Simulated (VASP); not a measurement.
# KNaCl2 (R-3m) in VASP: notebook

The runs below take KNaCl2 through single point, relaxation of cell and atoms, with r2SCAN.

All numbers are computed with VASP 6.6.1; they aren't measurements. Logs are shortened: lines on timing, memory, paths and dates and some standing lists are left out, and cuts for length are marked.

### 1 The cell of the first run

The structure is trigonal, space group R-3m (No. 166). The conventional cell has a = 4.185 Å, b = 4.185 Å, c = 20.851 Å, α = 90.00°, β = 90.00°, γ = 120.00°. K (site symmetry -3m) has 6 Cl at 3.09 Å and 6 K at 4.18 Å and 6 Na at 4.23 Å within 4.3 Å. Na (site symmetry -3m) has 6 Cl at 2.87 Å within 3.8 Å. Cl (site symmetry 3m) has 3 Na at 2.87 Å and 3 K at 3.09 Å and 3 Cl at 3.92 Å within 4.0 Å.

### 2 Single point, r2SCAN

File POSCAR:

```
KNaCl2
1.0
    2.0923246952      1.2080042260      6.9502066455
   -2.0923246952      1.2080042260      6.9502066455
    0.0000000000     -2.4160084520      6.9502066455
K Na Cl
1 1 2
Direct
    0.5000000000      0.5000000000      0.5000000000
    0.0000000000      0.0000000000      0.0000000000
    0.7407095211      0.7407095211      0.7407095211
    0.2592904789      0.2592904789      0.2592904789
```

File INCAR.step1:

```
SYSTEM = KNaCl2
PREC     = Accurate       ! precision mode
ENCUT    = 520            ! plane-wave cutoff, eV
ISMEAR   = 0              ! smearing method
SIGMA    = 0.02           ! smearing width, eV
LREAL    = .FALSE.        ! projectors in reciprocal space
LASPH    = .TRUE.         ! aspherical terms in the spheres
NELM     = 80             ! most SCF steps
NBANDS   = 23             ! bands
GGA      = PE             ! functional
ALGO     = Normal         ! electronic algorithm
EDIFF    = 1E-4           ! SCF threshold, eV
LWAVE    = .TRUE.         ! write WAVECAR
LCHARG   = .FALSE.        ! write CHGCAR
```

File INCAR.step2:

```
SYSTEM = KNaCl2
PREC     = Accurate       ! precision mode
ENCUT    = 520            ! plane-wave cutoff, eV
EDIFF    = 1E-7           ! SCF threshold, eV
ISMEAR   = 0              ! smearing method
SIGMA    = 0.02           ! smearing width, eV
LREAL    = .FALSE.        ! projectors in reciprocal space
LASPH    = .TRUE.         ! aspherical terms in the spheres
NELM     = 80             ! most SCF steps
ALGO     = Normal         ! electronic algorithm
ISIF     = 2              ! what is computed and relaxed
LWAVE    = .FALSE.        ! write WAVECAR
LCHARG   = .FALSE.        ! write CHGCAR
METAGGA  = R2SCAN         ! meta-GGA
LMIXTAU  = .TRUE.       
NBANDS   = 23             ! bands
ISTART   = 1
```

File KPOINTS:

```
regular mesh
0
G
  6 6 6
  0 0 0
```

Potentials or basis: VASP PAW PBE potentials, release 64 (K_sv, Na_pv, Cl).

On the command line:

```bash
> cat potpaw_PBE.64/K_sv/POTCAR potpaw_PBE.64/Na_pv/POTCAR potpaw_PBE.64/Cl/POTCAR > POTCAR
> cp INCAR.step1 INCAR
> mpirun -np 1 vasp_std > vasp.out
> cp INCAR.step2 INCAR
> mpirun -np 1 vasp_std > vasp.out
```

OUTCAR:

```text
SYSTEM = KNaCl2
   PREC = Accurate
   ENCUT = 520
   EDIFF = 1E-7
   ISMEAR = 0
   LREAL = .FALSE.
   LASPH = .TRUE.
   NELM = 80
   ISIF = 2
   METAGGA = R2SCAN
   ISTART = 1

 ion  position               nearest neighbor table
   1  0.500  0.500  0.500-   4 3.09   3 3.09   4 3.09   4 3.09   3 3.09   3 3.09
   2  0.000  0.000  0.000-
   3  0.741  0.741  0.741-   1 3.09   1 3.09   1 3.09
   4  0.259  0.259  0.259-   1 3.09   1 3.09   1 3.09

  LATTYP: Found a trigonal (rhomboedric) cell.
 ALAT       =     7.3581566479
 COS(alpha) =     0.8382850767

  Lattice vectors:

 A1 = (   2.0923246952,   1.2080042260,   6.9502066455)
 A2 = (  -2.0923246952,   1.2080042260,   6.9502066455)
 A3 = (   0.0000000000,  -2.4160084520,   6.9502066455)

Analysis of symmetry for initial positions (statically):
=====================================================================
 Subroutine PRICEL returns:
 Original cell was already a primitive cell.

 Routine SETGRP: Setting up the symmetry group for a
 trigonal (rhombohedral) supercell.

 Subroutine GETGRP returns: Found 12 space group operations
 (whereof 12 operations were pure point group operations)
 out of a pool of 12 trial point group operations.

The static configuration has the point symmetry D_3d.

Analysis of symmetry for dynamics (positions and initial velocities):
=====================================================================
 Subroutine PRICEL returns:
 Original cell was already a primitive cell.

 Routine SETGRP: Setting up the symmetry group for a
 trigonal (rhombohedral) supercell.

 Subroutine GETGRP returns: Found 12 space group operations
 (whereof 12 operations were pure point group operations)
 out of a pool of 12 trial point group operations.

The dynamic configuration has the point symmetry D_3d.

 Subroutine INISYM returns: Found 12 space group operations
 (whereof 12 operations are pure point group operations),
 and found     1 'primitive' translations

----------------------------------------------------------------------------------------

                                     Primitive cell

  volume of cell :     105.4014

  direct lattice vectors                    reciprocal lattice vectors
[... 87 lines left out ...]
   LSORBIT =      F    spin-orbit coupling
   LASPH  =      T    aspherical Exc in radial PAW
   ENCUT  =  520.0 eV  38.22 Ry    6.18 a.u.  13.68 13.68 13.68*2*pi/ulx,y,z
   NELM   =     80;   NELMIN=  2; NELMDL=  0     # of ELM steps
   EDIFF  = 0.1E-06   stopping-criterion for ELM
   LREAL  =      F    real-space projection
   EDIFFG = 0.1E-05   stopping-criterion for IOM
   NSW    =      0    number of steps for IOM
   IBRION =     -1    ionic relax: 0-MD 1-quasi-New 2-CG
   NFREE  =      0    steps in history (QN), initial steepest desc. (CG)
   ISIF   =      2    stress and relaxation
   ISYM   =      2    0-nonsym 1-usesym 2-fastsym
   POTIM  = 0.5000    time-step for ionic-motion
   TEBEG  =    0.0;   TEEND  =   0.0 temperature during run
   PSTRESS=    0.0 pullay stress
   NELECT =      30.0000    total number of electrons
   NUPDOWN=      -1.0000    fix difference up-down
   EMIN   =  10.00;   EMAX   =-10.00  energy-range for DOS
   EFERMI =   0.00;   METHOD = LEGACY
   ISMEAR =     0;   SIGMA  =   0.02  broadening in eV -4-tet -1-fermi 0-gaus
   EFERMI_NEDOS =   21; number of points for ismear=-14 and -15
   IALGO  =     38    algorithm
   IMIX   =      4    mixing-type and parameters
     AMIX     =   0.40;   BMIX     =  1.00
     AMIX_MAG =   1.60;   BMIX_MAG =  1.00
  volume/ion in A,a.u.               =      26.35       177.82
  Fermi-wavevector in a.u.,A,eV,Ry     =   1.076878  2.035004 15.778210  1.159666
  Thomas-Fermi vector in A             =   2.212774
   LORBIT       =      0    0 simple, 1 ext, 2 COOP (PROOUT), +10 PAW based schemes
   METAGGA = R2SCAN    functional components
   LHFCALC =     F    Hartree Fock is set to
   AEXX    =    0.0000 exact exchange contribution
   IVDW    =     0    specifies the selected vdW correction
   LEPSILON=     F    determine dielectric tensor
   LRPA    =     F    only Hartree local field effects (RPA)
 non-spin polarized calculation
 Gauss-broadening in eV      SIGMA  =   0.02
  energy-cutoff  :      520.00
  volume of cell :      105.40
 maximum number of plane-waves:      2864
   NGX = 27   NGY = 27   NGZ = 27

 number of electron      29.9999996 magnetization

 Free energy of the ion-electron system (eV)
  ---------------------------------------------------
  ext. energy  EPLUGINS =         0.00000000
  ---------------------------------------------------
  free energy    TOTEN  =       -30.21444836 eV

  energy without entropy =      -30.21444836  energy(sigma->0) =      -30.21444836

 E-fermi :  -1.5654     XC(G=0):  -8.3318

 val. band max:       -1.6795609057   @ k =   0.0000   0.0000   0.0000
 cond. band min:       4.1289349377   @ k =   0.0000   0.0000   0.0000
 fundamental gap:      5.8084958434
 Fermi energy:        -1.5654257674

 k-point     1 :       0.0000    0.0000    0.0000
  band No.  band energies     occupation
      1     -30.0294      2.00000
      2     -23.2320      2.00000
      3     -23.2057      2.00000
      4     -23.2057      2.00000
      5     -14.6352      2.00000
      6     -14.5990      2.00000
[... 613 lines left out ...]
     22       9.8236      0.00000
     23      10.2225      0.00000

 [... further k-points ...]

------------------------ aborting loop because EDIFF is reached ----------------------------------------

  FORCE on cell =-STRESS in cart. coord.  units (eV):
  Direction    XX          YY          ZZ          XY          YZ          ZX
  --------------------------------------------------------------------------------------
  -------------------------------------------------------------------------------------
  Total       -0.0680891     -0.0680891     -0.0708364      0.0000000      0.0000000      0.0000000
  in kB       -1.0350034     -1.0350034     -1.0767643      0.0000000      0.0000000      0.0000000
  external PRESSURE =      -1.0489237 kB  Pullay stress =       0.0000000 kB

 VOLUME and BASIS-vectors are now :
 -----------------------------------------------------------------------------
  energy-cutoff  :      520.00
  volume of cell :      105.40
      direct lattice vectors                 reciprocal lattice vectors
     2.092324695  1.208004226  6.950206645     0.238968646  0.137968612  0.047960205
    -2.092324695  1.208004226  6.950206645    -0.238968646  0.137968612  0.047960205
     0.000000000 -2.416008452  6.950206645     0.000000000 -0.275937225  0.047960205

 POSITION                                       TOTAL-FORCE (eV/Angst)
 -----------------------------------------------------------------------------------
      0.00000      0.00000     10.42531         0.000000      0.000000      0.000000
      0.00000      0.00000      0.00000         0.000000      0.000000     -0.000000
      0.00000      0.00000     15.44425         0.000000     -0.000000     -0.016051
      0.00000      0.00000      5.40637         0.000000     -0.000000      0.016051
 -----------------------------------------------------------------------------------
    total drift:                               -0.000000     -0.000000      0.000000

  FREE ENERGIE OF THE ION-ELECTRON SYSTEM (eV)
  ---------------------------------------------------
  free  energy   TOTEN  =       -30.2144483558 eV

  energy  without entropy=      -30.2144483558  energy(sigma->0) =      -30.21444836
```

It took 7.6 min on 1 thread of Intel Xeon 6975P-C (Granite Rapids), shared host; peak memory 0.51 GiB.

What came out:

```
Free energy            : -30.2144 eV
Pressure               : -0.1 GPa
Largest force          : 0.016 eV/Å
Band gap on the k mesh : 5.81 eV
```

Forces in eV/Å, atoms in the order of the input:
```
K    0.000  0.000  0.000
Na   0.000  0.000  0.000
Cl   0.000  0.000 -0.016
Cl   0.000  0.000  0.016
```

Caveat: the PAW data sets were made with another functional, which shifts forces and pressure a little. A k mesh can miss the band edges.

### 3 Relaxation of cell and atoms, r2SCAN

This run uses another cell than the first one, of 26.20 Å³/atom.

File POSCAR:

```
KNaCl2
1.0
    2.0863204489      1.2045376728      6.9494889109
   -2.0863204489      1.2045376728      6.9494889109
    0.0000000000     -2.4090753456      6.9494889109
K Na Cl
1 1 2
Direct
    0.5000000000      0.5000000000      0.5000000000
    0.0000000000      0.0000000000      0.0000000000
    0.7404658000      0.7404658000      0.7404658000
    0.2595342000      0.2595342000      0.2595342000
```

File INCAR.step1:

```
SYSTEM = KNaCl2
ALGO = Normal
EDIFF = 1E-4
ENCUT = 600
GGA = PE
ISMEAR = 0
LASPH = .TRUE.
LCHARG = .FALSE.
LREAL = .FALSE.
LWAVE = .TRUE.
NELM = 100
PREC = Accurate
SIGMA = 0.02
```

File INCAR.step2:

```
SYSTEM = KNaCl2
ALGO = Normal
EDIFF = 1E-6
EDIFFG = -0.005
ENCUT = 600
IBRION = 2
ISIF = 3
ISMEAR = 0
ISTART = 1
LASPH = .TRUE.
LCHARG = .FALSE.
LMIXTAU = .TRUE.
LREAL = .FALSE.
LWAVE = .FALSE.
METAGGA = R2SCAN
NELM = 100
NSW = 100
PREC = Accurate
SIGMA = 0.02
```

File KPOINTS:

```
k-points
0
G
  6 6 6
  0 0 0
```

Potentials or basis: VASP PAW PBE potentials, release 64 (K_sv, Na_pv, Cl).

On the command line:

```bash
> cat potpaw_PBE.64/K_sv/POTCAR potpaw_PBE.64/Na_pv/POTCAR potpaw_PBE.64/Cl/POTCAR > POTCAR
> cp INCAR.step1 INCAR
> mpirun -np 1 vasp_std > vasp.out
> cp INCAR.step2 INCAR
> mpirun -np 1 vasp_std > vasp.out
```

OUTCAR:

```text
SYSTEM = KNaCl2
   EDIFF = 1E-6
   EDIFFG = -0.005
   ENCUT = 600
   IBRION = 2
   ISIF = 3
   ISMEAR = 0
   ISTART = 1
   LASPH = .TRUE.
   LREAL = .FALSE.
   METAGGA = R2SCAN
   NELM = 100
   NSW = 100
   PREC = Accurate

 ion  position               nearest neighbor table
   1  0.500  0.500  0.500-   4 3.09   4 3.09   3 3.09   3 3.09   4 3.09   3 3.09
   2  0.000  0.000  0.000-
   3  0.740  0.740  0.740-   1 3.09   1 3.09   1 3.09
   4  0.260  0.260  0.260-   1 3.09   1 3.09   1 3.09

  LATTYP: Found a trigonal (rhomboedric) cell.
 ALAT       =     7.3552049695
 COS(alpha) =     0.8390828006

  Lattice vectors:

 A1 = (   2.0863204489,   1.2045376728,   6.9494889109)
 A2 = (  -2.0863204489,   1.2045376728,   6.9494889109)
 A3 = (   0.0000000000,  -2.4090753456,   6.9494889109)

Analysis of symmetry for initial positions (statically):
=====================================================================
 Subroutine PRICEL returns:
 Original cell was already a primitive cell.

 Routine SETGRP: Setting up the symmetry group for a
 trigonal (rhombohedral) supercell.

 Subroutine GETGRP returns: Found 12 space group operations
 (whereof 12 operations were pure point group operations)
 out of a pool of 12 trial point group operations.

The static configuration has the point symmetry D_3d.

Analysis of symmetry for dynamics (positions and initial velocities):
=====================================================================
 Subroutine PRICEL returns:
 Original cell was already a primitive cell.

 Routine SETGRP: Setting up the symmetry group for a
 trigonal (rhombohedral) supercell.

 Subroutine GETGRP returns: Found 12 space group operations
 (whereof 12 operations were pure point group operations)
[... 130 lines left out ...]
   LORBIT       =      0    0 simple, 1 ext, 2 COOP (PROOUT), +10 PAW based schemes
   METAGGA = R2SCAN    functional components
   LHFCALC =     F    Hartree Fock is set to
   AEXX    =    0.0000 exact exchange contribution
   IVDW    =     0    specifies the selected vdW correction
   LEPSILON=     F    determine dielectric tensor
   LRPA    =     F    only Hartree local field effects (RPA)
 conjugate gradient relaxation of ions
 non-spin polarized calculation
 Gauss-broadening in eV      SIGMA  =   0.02
  energy-cutoff  :      600.00
  volume of cell :      104.79
 maximum number of plane-waves:      3526
   NGX = 29   NGY = 29   NGZ = 29

--------------------------------------- Ionic step        1  -------------------------------------------

 number of electron      30.0000002 magnetization

 Free energy of the ion-electron system (eV)
  ---------------------------------------------------
  ext. energy  EPLUGINS =         0.00000000
  ---------------------------------------------------
  free energy    TOTEN  =       -30.21708210 eV

  energy without entropy =      -30.21708210  energy(sigma->0) =      -30.21708210

------------------------ aborting loop because EDIFF is reached ----------------------------------------

  FORCE on cell =-STRESS in cart. coord.  units (eV):
  Direction    XX          YY          ZZ          XY          YZ          ZX
  --------------------------------------------------------------------------------------
  -------------------------------------------------------------------------------------
  Total        0.0408628      0.0408628      0.0109321      0.0000000      0.0000000      0.0000000
  in kB        0.6247895      0.6247895      0.1671502      0.0000000      0.0000000      0.0000000
  external PRESSURE =       0.4722430 kB  Pullay stress =       0.0000000 kB
[... 101 lines left out ...]
--------------------------------------- Ionic step        4  -------------------------------------------

 number of electron      30.0000002 magnetization

 Free energy of the ion-electron system (eV)
  ---------------------------------------------------
  ext. energy  EPLUGINS =         0.00000000
  ---------------------------------------------------
  free energy    TOTEN  =       -30.21710737 eV

  energy without entropy =      -30.21710737  energy(sigma->0) =      -30.21710737

 E-fermi :  -1.5522     XC(G=0):  -8.3477

 val. band max:       -1.6614138525   @ k =   0.0000   0.0000   0.0000
 cond. band min:       4.1565521550   @ k =   0.0000   0.0000   0.0000
 fundamental gap:      5.8179660075
 Fermi energy:        -1.5521870116

 k-point     1 :       0.0000    0.0000    0.0000
  band No.  band energies     occupation
      1     -30.0182      2.00000
      2     -23.1964      2.00000
      3     -23.1698      2.00000
      4     -23.1698      2.00000
      5     -14.6229      2.00000
      6     -14.5843      2.00000
[... 505 lines left out ...]
      6     -14.4294      2.00000
[... 11 lines left out ...]
     18       7.5553      0.00000
     19       8.2845      0.00000

 [... further k-points ...]

------------------------ aborting loop because EDIFF is reached ----------------------------------------

  FORCE on cell =-STRESS in cart. coord.  units (eV):
  Direction    XX          YY          ZZ          XY          YZ          ZX
  --------------------------------------------------------------------------------------
  -------------------------------------------------------------------------------------
  Total        0.0037878      0.0037878     -0.0151246      0.0000000      0.0000000      0.0000000
  in kB        0.0577748      0.0577748     -0.2306952      0.0000000      0.0000000      0.0000000
  external PRESSURE =      -0.0383819 kB  Pullay stress =       0.0000000 kB
[... 19 lines left out ...]
  FREE ENERGIE OF THE ION-ELECTRON SYSTEM (eV)
  ---------------------------------------------------
  free  energy   TOTEN  =       -30.2171073739 eV

  energy  without entropy=      -30.2171073739  energy(sigma->0) =      -30.21710737

 reached required accuracy - stopping structural energy minimisation
```

OUTCAR.step1:

```text
SYSTEM = KNaCl2
   EDIFF = 1E-4
   ENCUT = 600
   GGA = PE
   ISMEAR = 0
[... 757 lines left out ...]
      0.00000      0.00000     10.42423         0.000000      0.000000     -0.000000
      0.00000      0.00000      0.00000         0.000000      0.000000     -0.000000
      0.00000      0.00000     15.43758         0.000000      0.000000      0.022104
      0.00000      0.00000      5.41089         0.000000     -0.000000     -0.022104
 -----------------------------------------------------------------------------------
    total drift:                               -0.000000      0.000000      0.000000

  FREE ENERGIE OF THE ION-ELECTRON SYSTEM (eV)
  ---------------------------------------------------
  free  energy   TOTEN  =       -13.4962177295 eV

  energy  without entropy=      -13.4962177295  energy(sigma->0) =      -13.49621773
```

OSZICAR.step1:

```text
N       E                     dE             d eps       ncg     rms          rms(c)
DAV:   1     0.282231635674E+03    0.28223E+03   -0.15336E+04  1216   0.164E+03
DAV:   2     0.117520476768E+02   -0.27048E+03   -0.25873E+03  1451   0.400E+02
DAV:   3    -0.129878226896E+02   -0.24740E+02   -0.24641E+02  1747   0.116E+02
DAV:   4    -0.139546876307E+02   -0.96686E+00   -0.96501E+00  1911   0.200E+01
DAV:   5    -0.139815056546E+02   -0.26818E-01   -0.26813E-01  1895   0.245E+00    0.425E+00
DAV:   6    -0.135033982627E+02    0.47811E+00   -0.10835E+00  1414   0.523E+00    0.338E+00
DAV:   7    -0.134768399361E+02    0.26558E-01   -0.27899E-01  1669   0.274E+00    0.206E+00
DAV:   8    -0.134947990644E+02   -0.17959E-01   -0.35957E-02  1398   0.149E+00    0.337E-01
DAV:   9    -0.134949933244E+02   -0.19426E-03   -0.34105E-03  1781   0.375E-01    0.134E-01
DAV:  10    -0.134960758882E+02   -0.10826E-02   -0.10624E-03  1342   0.218E-01    0.283E-02
DAV:  11    -0.134962118289E+02   -0.13594E-03   -0.15295E-04  1181   0.850E-02    0.998E-03
DAV:  12    -0.134962177295E+02   -0.59006E-05   -0.12263E-05   952   0.300E-02
   1 F= -.13496218E+02 E0= -.13496218E+02  d E =-.139231E-21
```

It took 16 min on 1 thread of Intel Xeon 6975P-C (Granite Rapids), shared host; peak memory 0.62 GiB.

Results:

| Property | Result |
| --- | --- |
| Free energy | -30.2171 eV |
| Relaxed volume | 26.26 Å³/atom |
| Relaxed cell | a = 7.356 Å, b = 7.356 Å, c = 7.356 Å, α = 32.99°, β = 32.99°, γ = 32.99° |
| Space group after relaxing (to 0.1 Å) | R-3m (No. 166) |
| Energy gained by relaxing | 0.0 meV/atom |
| Ionic steps | 4 |
| Pressure after relaxing | 0.0 GPa |
| Band gap on the k mesh | 5.82 eV |

Final structure:
```
K Na Cl
1.0
     2.08883    1.20599    6.94955
    -2.08883    1.20599    6.94955
     0.00000   -2.41198    6.94955
K Na Cl
1 1 2
Direct
  0.50000 0.50000 0.50000
  0.00000 0.00000 0.00000
  0.74047 0.74047 0.74047
  0.25953 0.25953 0.25953
```

Caveat: the PAW data sets were made with another functional, which shifts forces and pressure a little. A k mesh can miss the band edges.
